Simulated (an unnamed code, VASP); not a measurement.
# GeSe in two plane-wave programs, part 2 of 2

Aim: how closely do two programs agree when they are given the same cell, functional and k mesh? Of the first pair: The structure shown is the start of the unnamed-code relaxation below; VASP solves that cell, so the two are compared at the walk's first step.

VASP 6.6.1 and the unnamed code.

So far: The starting structure; the unnamed code: relaxation, PBE with D3(BJ); VASP: single point, PBE with D3(BJ), start cell, pair 1.

## Step 3: VASP: single point, PBE with D3(BJ), start cell, pair 1 (continued)

Level of this step: PBE with D3(BJ); plane waves and PAW (Ge_d, Se) (VASP).

Numbers of over 12 decimals in the logs are rounded to 6 here.

OUTCAR, selected parts (step 3):

```text
ion  position               nearest neighbor table
   1  0.117  0.750  0.901-   6 2.65   8 2.66   8 2.66
   2  0.617  0.750  0.599-   5 2.65   7 2.66   7 2.66
   3  0.383  0.250  0.401-   8 2.65   6 2.66   6 2.66
   4  0.883  0.250  0.099-   7 2.65   5 2.66   5 2.66
   5  0.857  0.750  0.507-   2 2.65   4 2.66   4 2.66
   6  0.357  0.750  0.993-   1 2.65   3 2.66   3 2.66
   7  0.643  0.250  0.007-   4 2.65   2 2.66   2 2.66
   8  0.143  0.250  0.493-   3 2.65   1 2.66   1 2.66

  LATTYP: Found a simple orthorhombic cell.
 ALAT       =     3.9577890000
 B/A-ratio  =     1.0901533659
 C/A-ratio  =     2.7567725313

 Subroutine GETGRP returns: Found  8 space group operations
 (whereof  2 operations were pure point group operations)

The static configuration has the point symmetry S_2 .
 The point group associated with its full space group is D_2h.

 Found     75 irreducible k-points:

   k-points           NKPTS =     75   k-points in BZ     NKDIM =     75   number of bands    NBANDS=     49

   dimension x,y,z NGX =    72 NGY =   28 NGZ =   28
   dimension x,y,z NGXF=   144 NGYF=   56 NGZF=   56

   ENCUT  =  410.0 eV  30.13 Ry    5.49 a.u.  18.01  6.53  7.12*2*pi/ulx,y,z

   NELECT =      80.0000    total number of electrons

 k-points in reciprocal lattice and weights: Automatic mesh
   0.00000000  0.00000000  0.00000000       0.004
   0.25000000  0.00000000  0.00000000       0.008
   0.50000000  0.00000000  0.00000000       0.004
   0.00000000  0.12500000  0.00000000       0.008
   0.25000000  0.12500000  0.00000000       0.016
   0.50000000  0.12500000  0.00000000       0.008
   0.00000000  0.25000000  0.00000000       0.008
   0.25000000  0.25000000  0.00000000       0.016
   0.50000000  0.25000000  0.00000000       0.008
[...]
0.25000000  0.50000000  0.50000000       0.008
   0.50000000  0.50000000  0.50000000       0.004

 average (electrostatic) potential at core
       1 -75.1306       2 -75.1306       3 -75.1306       4 -75.1306       5 -54.0027
       6 -54.0028       7 -54.0028       8 -54.0028

 E-fermi :   4.4679

 k-point     1 :       0.0000    0.0000    0.0000
  band No.  band energies     occupation
    ...
     36       2.5234      2.00000
     37       2.8837      2.00000
     38       2.9918      2.00000
     39       3.4294      2.00000
     40       3.8638      2.00000
     41       4.6887      0.00000
     42       6.9041      0.00000
     43       7.1833      0.00000
     44       7.2116      0.00000
     45       7.3319      0.00000
    ...

 k-point     2 :       0.2500    0.0000    0.0000
  band No.  band energies     occupation
    ...
     36       2.3869      2.00000
     37       2.4141      2.00000
     38       2.7858      2.00000
     39       3.5515      2.00000
     40       3.8462      2.00000
     41       5.4897      0.00000
     42       6.7845      0.00000
     43       6.9330      0.00000
     44       7.2116      0.00000
     45       7.5648      0.00000
    ...

 k-point     3 :       0.5000    0.0000    0.0000
  band No.  band energies     occupation
    ...
     36       2.1459      2.00000
     37       2.5287      2.00000
     38       2.5287      2.00000
     39       3.7363      2.00000
     40       3.7363      2.00000
     41       6.6580      0.00000
     42       6.6580      0.00000
     43       6.7605      0.00000
     44       6.7605      0.00000
     45       7.8357      0.00000
    ...

 Edisp (eV)   -2.86015

  Total      -1.19595    -1.27251    -0.84987     0.00000     0.00000     0.00000
  in kB     -10.28436   -10.94269    -7.30832     0.00000     0.00000     0.00000
  external pressure =       -9.51 kB  Pullay stress =        0.00 kB

  energy-cutoff  :      410.00
  volume of cell :      186.31
      direct lattice vectors                 reciprocal lattice vectors
    10.910724000  0.000000000  0.000000000     0.091652946  0.000000000  0.000000000
     0.000000000  3.957789000  0.000000000     0.000000000  0.252666325  0.000000000
     0.000000000  0.000000000  4.314597000     0.000000000  0.000000000  0.231771357

 POSITION                                       TOTAL-FORCE (eV/Angst)
 -----------------------------------------------------------------------------------
      1.27145      2.96834      3.88715         0.428595     -0.000000     -0.299060
      6.72681      2.96834      2.58474         0.428595      0.000000      0.299060
      4.18391      0.98945      1.72985        -0.428595     -0.000000     -0.299060
      9.63927      0.98945      0.42744        -0.428595      0.000000      0.299060
      9.34668      2.96834      2.18795        -0.217850     -0.000000     -0.257468
      3.89132      2.96834      4.28394        -0.217850     -0.000000      0.257468
      7.01941      0.98945      0.03065         0.217850     -0.000000     -0.257468
      1.56405      0.98945      2.12664         0.217850     -0.000000      0.257468
 -----------------------------------------------------------------------------------
    total drift:                                0.000415      0.000916     -0.000957

  FREE ENERGIE OF THE ION-ELECTRON SYSTEM (eV)
  ---------------------------------------------------
  free  energy   TOTEN  =       -36.5925583447 eV

  energy  without entropy=      -36.5925583447  energy(sigma->0) =      -36.59255834

 total charge
# of ion       s       p       d       tot
------------------------------------------
    1        1.321   0.749  10.016  12.085
    2        1.321   0.749  10.016  12.085
    3        1.321   0.749  10.016  12.085
    4        1.321   0.749  10.016  12.085
    5        1.476   2.288   0.029   3.793
    6        1.476   2.288   0.029   3.793
    7        1.476   2.288   0.029   3.793
    8        1.476   2.288   0.029   3.793
--------------------------------------------------
tot         11.186  12.146  40.181  63.512

[... 3 further parts left out ...]
```

The run ends at a pressure of -0.95 GPa, with forces up to 0.52 eV/Å.

## Step 4: Side by side

Known differences besides the potentials themselves: the data sets hold 120 valence electrons in the unnamed code (on its PAW soft_1 files) and 80 in VASP; the cutoff is 420 eV in the unnamed code and 410 eV in VASP. Total energies have different zeros and are not compared.

Forces (eV/Å; atoms numbered as in POSCAR):

```csv
atom,"unnamed code x, y, z","VASP x, y, z"
Ge1,"0.439, 0.000, -0.309","0.429, 0.000, -0.299"
Ge2,"0.439, 0.000, 0.309","0.429, 0.000, 0.299"
Ge3,"-0.439, 0.000, -0.309","-0.429, 0.000, -0.299"
Ge4,"-0.439, 0.000, 0.309","-0.429, 0.000, 0.299"
Se5,"-0.224, 0.000, -0.265","-0.218, 0.000, -0.257"
Se6,"-0.224, 0.000, 0.265","-0.218, 0.000, 0.257"
Se7,"0.224, 0.000, -0.265","0.218, 0.000, -0.257"
Se8,"0.224, 0.000, 0.265","0.218, 0.000, 0.257"
```

The forces differ by 7.1 meV/Å r.m.s., which is 2.8 % of the r.m.s. force of 0.254 eV/Å (both taken over all components).

## Step 5: unnamed code: relaxation, PBE with D3(BJ)

This run makes the geometry at which the two programs are then compared.

The structure compared here is the end of the unnamed-code relaxation.

This is the run of step 2 again, met here at its other cell.

## Step 6: VASP: single point, PBE with D3(BJ), cell relaxed in part, pair 2

The same cell, functional, mesh and smearing now go to VASP, with its own data sets.

INCAR reads:

```
SYSTEM = GeSe
PREC = Accurate
ENCUT = 500
EDIFF = 1E-06
NELM = 120
ISMEAR = 0
SIGMA = 0.02
LREAL = .FALSE.
ALGO = Normal
GGA = PE
IVDW = 12
NBANDS = 49
LORBIT = 11
LWAVE = .FALSE.
LCHARG = .FALSE.
ISIF = 2
LASPH = .TRUE.
GGA_COMPAT = .FALSE.
EFERMI = MIDGAP
KPAR = 2
```

POSCAR reads:

```
GeSe
1.0
   10.9146774383      0.0000000000      0.0000000000
    0.0000000000      3.8729896448      0.0000000000
    0.0000000000      0.0000000000      4.4074689114
Ge Se
4 4
Direct
    0.1227725955      0.7500000000      0.8875778855
    0.6227725955      0.7500000000      0.6124221145
    0.3772274045      0.2500000000      0.3875778855
    0.8772274045      0.2500000000      0.1124221145
    0.8550477369      0.7500000000      0.5020190986
    0.3550477369      0.7500000000      0.9979809014
    0.6449522631      0.2500000000      0.0020190986
    0.1449522631      0.2500000000      0.4979809014
```

KPOINTS reads:

```
Automatic mesh
0
Gamma
4 8 8
0 0 0
```

The projector-augmented-wave data sets are Ge_d and Se (PBE family, release 64).

On the command line:

```
$ mpirun -np 2 vasp_std
```

The log of the run:

```text
[... set-up lines as in an earlier step ...]
 entering main loop
       N       E                     dE             d eps       ncg     rms          rms(c)
DAV:   1     0.900221900148E+03    0.90022E+03   -0.35651E+04  9246   0.340E+03
DAV:   2     0.144568113808E+03   -0.75565E+03   -0.72529E+03  7358   0.944E+02
DAV:   3    -0.200030424735E+02   -0.16457E+03   -0.15702E+03  8396   0.224E+02
DAV:   4    -0.337699734459E+02   -0.13767E+02   -0.13499E+02  8928   0.709E+01
[...]
DAV:  11    -0.338401972380E+02   -0.31546E-04   -0.59914E-05  9536   0.539E-02    0.123E-02
DAV:  12    -0.338401925751E+02    0.46629E-05   -0.12587E-05  7780   0.192E-02    0.331E-03
DAV:  13    -0.338401929608E+02   -0.38571E-06   -0.24769E-06  6347   0.910E-03
   1 F= -.36712564E+02 E0= -.36712564E+02  d E =-.233946-142
```

From OUTCAR (step 6):

```text
 Edisp (eV)   -2.87237

  Total       0.82553     0.81597     0.81396     0.00000     0.00000     0.00000
  in kB       7.09897     7.01676     6.99951     0.00000     0.00000     0.00000
  external pressure =        7.04 kB  Pullay stress =        0.00 kB

 POSITION                                       TOTAL-FORCE (eV/Angst)
 -----------------------------------------------------------------------------------
      1.34002      2.90474      3.91197        -0.013541     -0.000000      0.013155
      6.79736      2.90474      2.69923        -0.013541      0.000000     -0.013155
      4.11732      0.96825      1.70824         0.013541      0.000000      0.013155
      9.57465      0.96825      0.49550         0.013541      0.000000     -0.013155
      9.33257      2.90474      2.21263         0.008468      0.000000      0.010587
      3.87523      2.90474      4.39857         0.008468      0.000000     -0.010587
      7.03945      0.96825      0.00890        -0.008468     -0.000000      0.010587
      1.58211      0.96825      2.19484        -0.008468     -0.000000     -0.010587
 -----------------------------------------------------------------------------------
    total drift:                               -0.000000     -0.000000      0.000000

  FREE ENERGIE OF THE ION-ELECTRON SYSTEM (eV)
  ---------------------------------------------------
  free  energy   TOTEN  =       -36.7125635910 eV

  energy  without entropy=      -36.7125635910  energy(sigma->0) =      -36.71256359

[... 1 part as in an earlier step ...]

[... 2 further parts left out ...]
[key lines of the parts left out:]
E-fermi :   4.5827
```

The run ends at a pressure of 0.70 GPa, with forces up to 0.019 eV/Å.

## Step 7: Comparison

What differs besides the data sets and the points named for the pairs above, as far as they apply: the data sets hold 120 valence electrons in the unnamed code (on its PAW soft_1 files) and 80 in VASP; the cutoff is 420 eV in the unnamed code and 500 eV in VASP; the unnamed code's pressure holds a Pulay correction, VASP's none. Total energies have different zeros and are not compared.

Compared:

```csv
quantity,unnamed code,VASP,difference
pressure (GPa),0.69,0.70,-0.02
gap on the k mesh (eV),0.722,0.715,+0.007
```

The largest component of a force difference here is 14 meV/Å. A gap on the mesh is an upper bound, since the band edges may lie between its points.

## Step 8: Summary of results

```yaml
r_m_s_force_difference_single_point_pbe_with_d3_bj_start_cell_pair_1: 2.8 % of the r.m.s. force
difference_in_gap_on_the_k_mesh_single_point_pbe_with_d3_bj_cell_relaxed_in_part_pair_2: 0.0070 eV
r_m_s_force_difference_single_point_pbe_with_d3_bj_cell_relaxed_in_part_pair_2: 9.5 meV/Å
```

**Reading.** The r.m.s. force difference is 2.8 % of the r.m.s. force (single point, PBE with D3(BJ), start cell, pair 1), within the 3 % picked in this series as the mark of a large difference. The data sets hold unlike numbers of valence electrons (120 in the unnamed code and 80 in VASP), so part of the differences may come from the potentials. How closely two codes agree says nothing of how well the functional describes the real material.

[Lines on the potential files, build, host, timing and source positions are cut from VASP's logs without a mark.]

[Logs are printed without paths, hosts, clocks, repeated set-up lines and the standing remarks that a program may print on its own settings, such as how far it seeks lower states.]

[Hosts, paths, dates, database ids (printed as entryN), source tags and the programs' standing remarks are cut or masked in the printed files.]

[VASP runs that did not converge can be left out without a line of their own.]
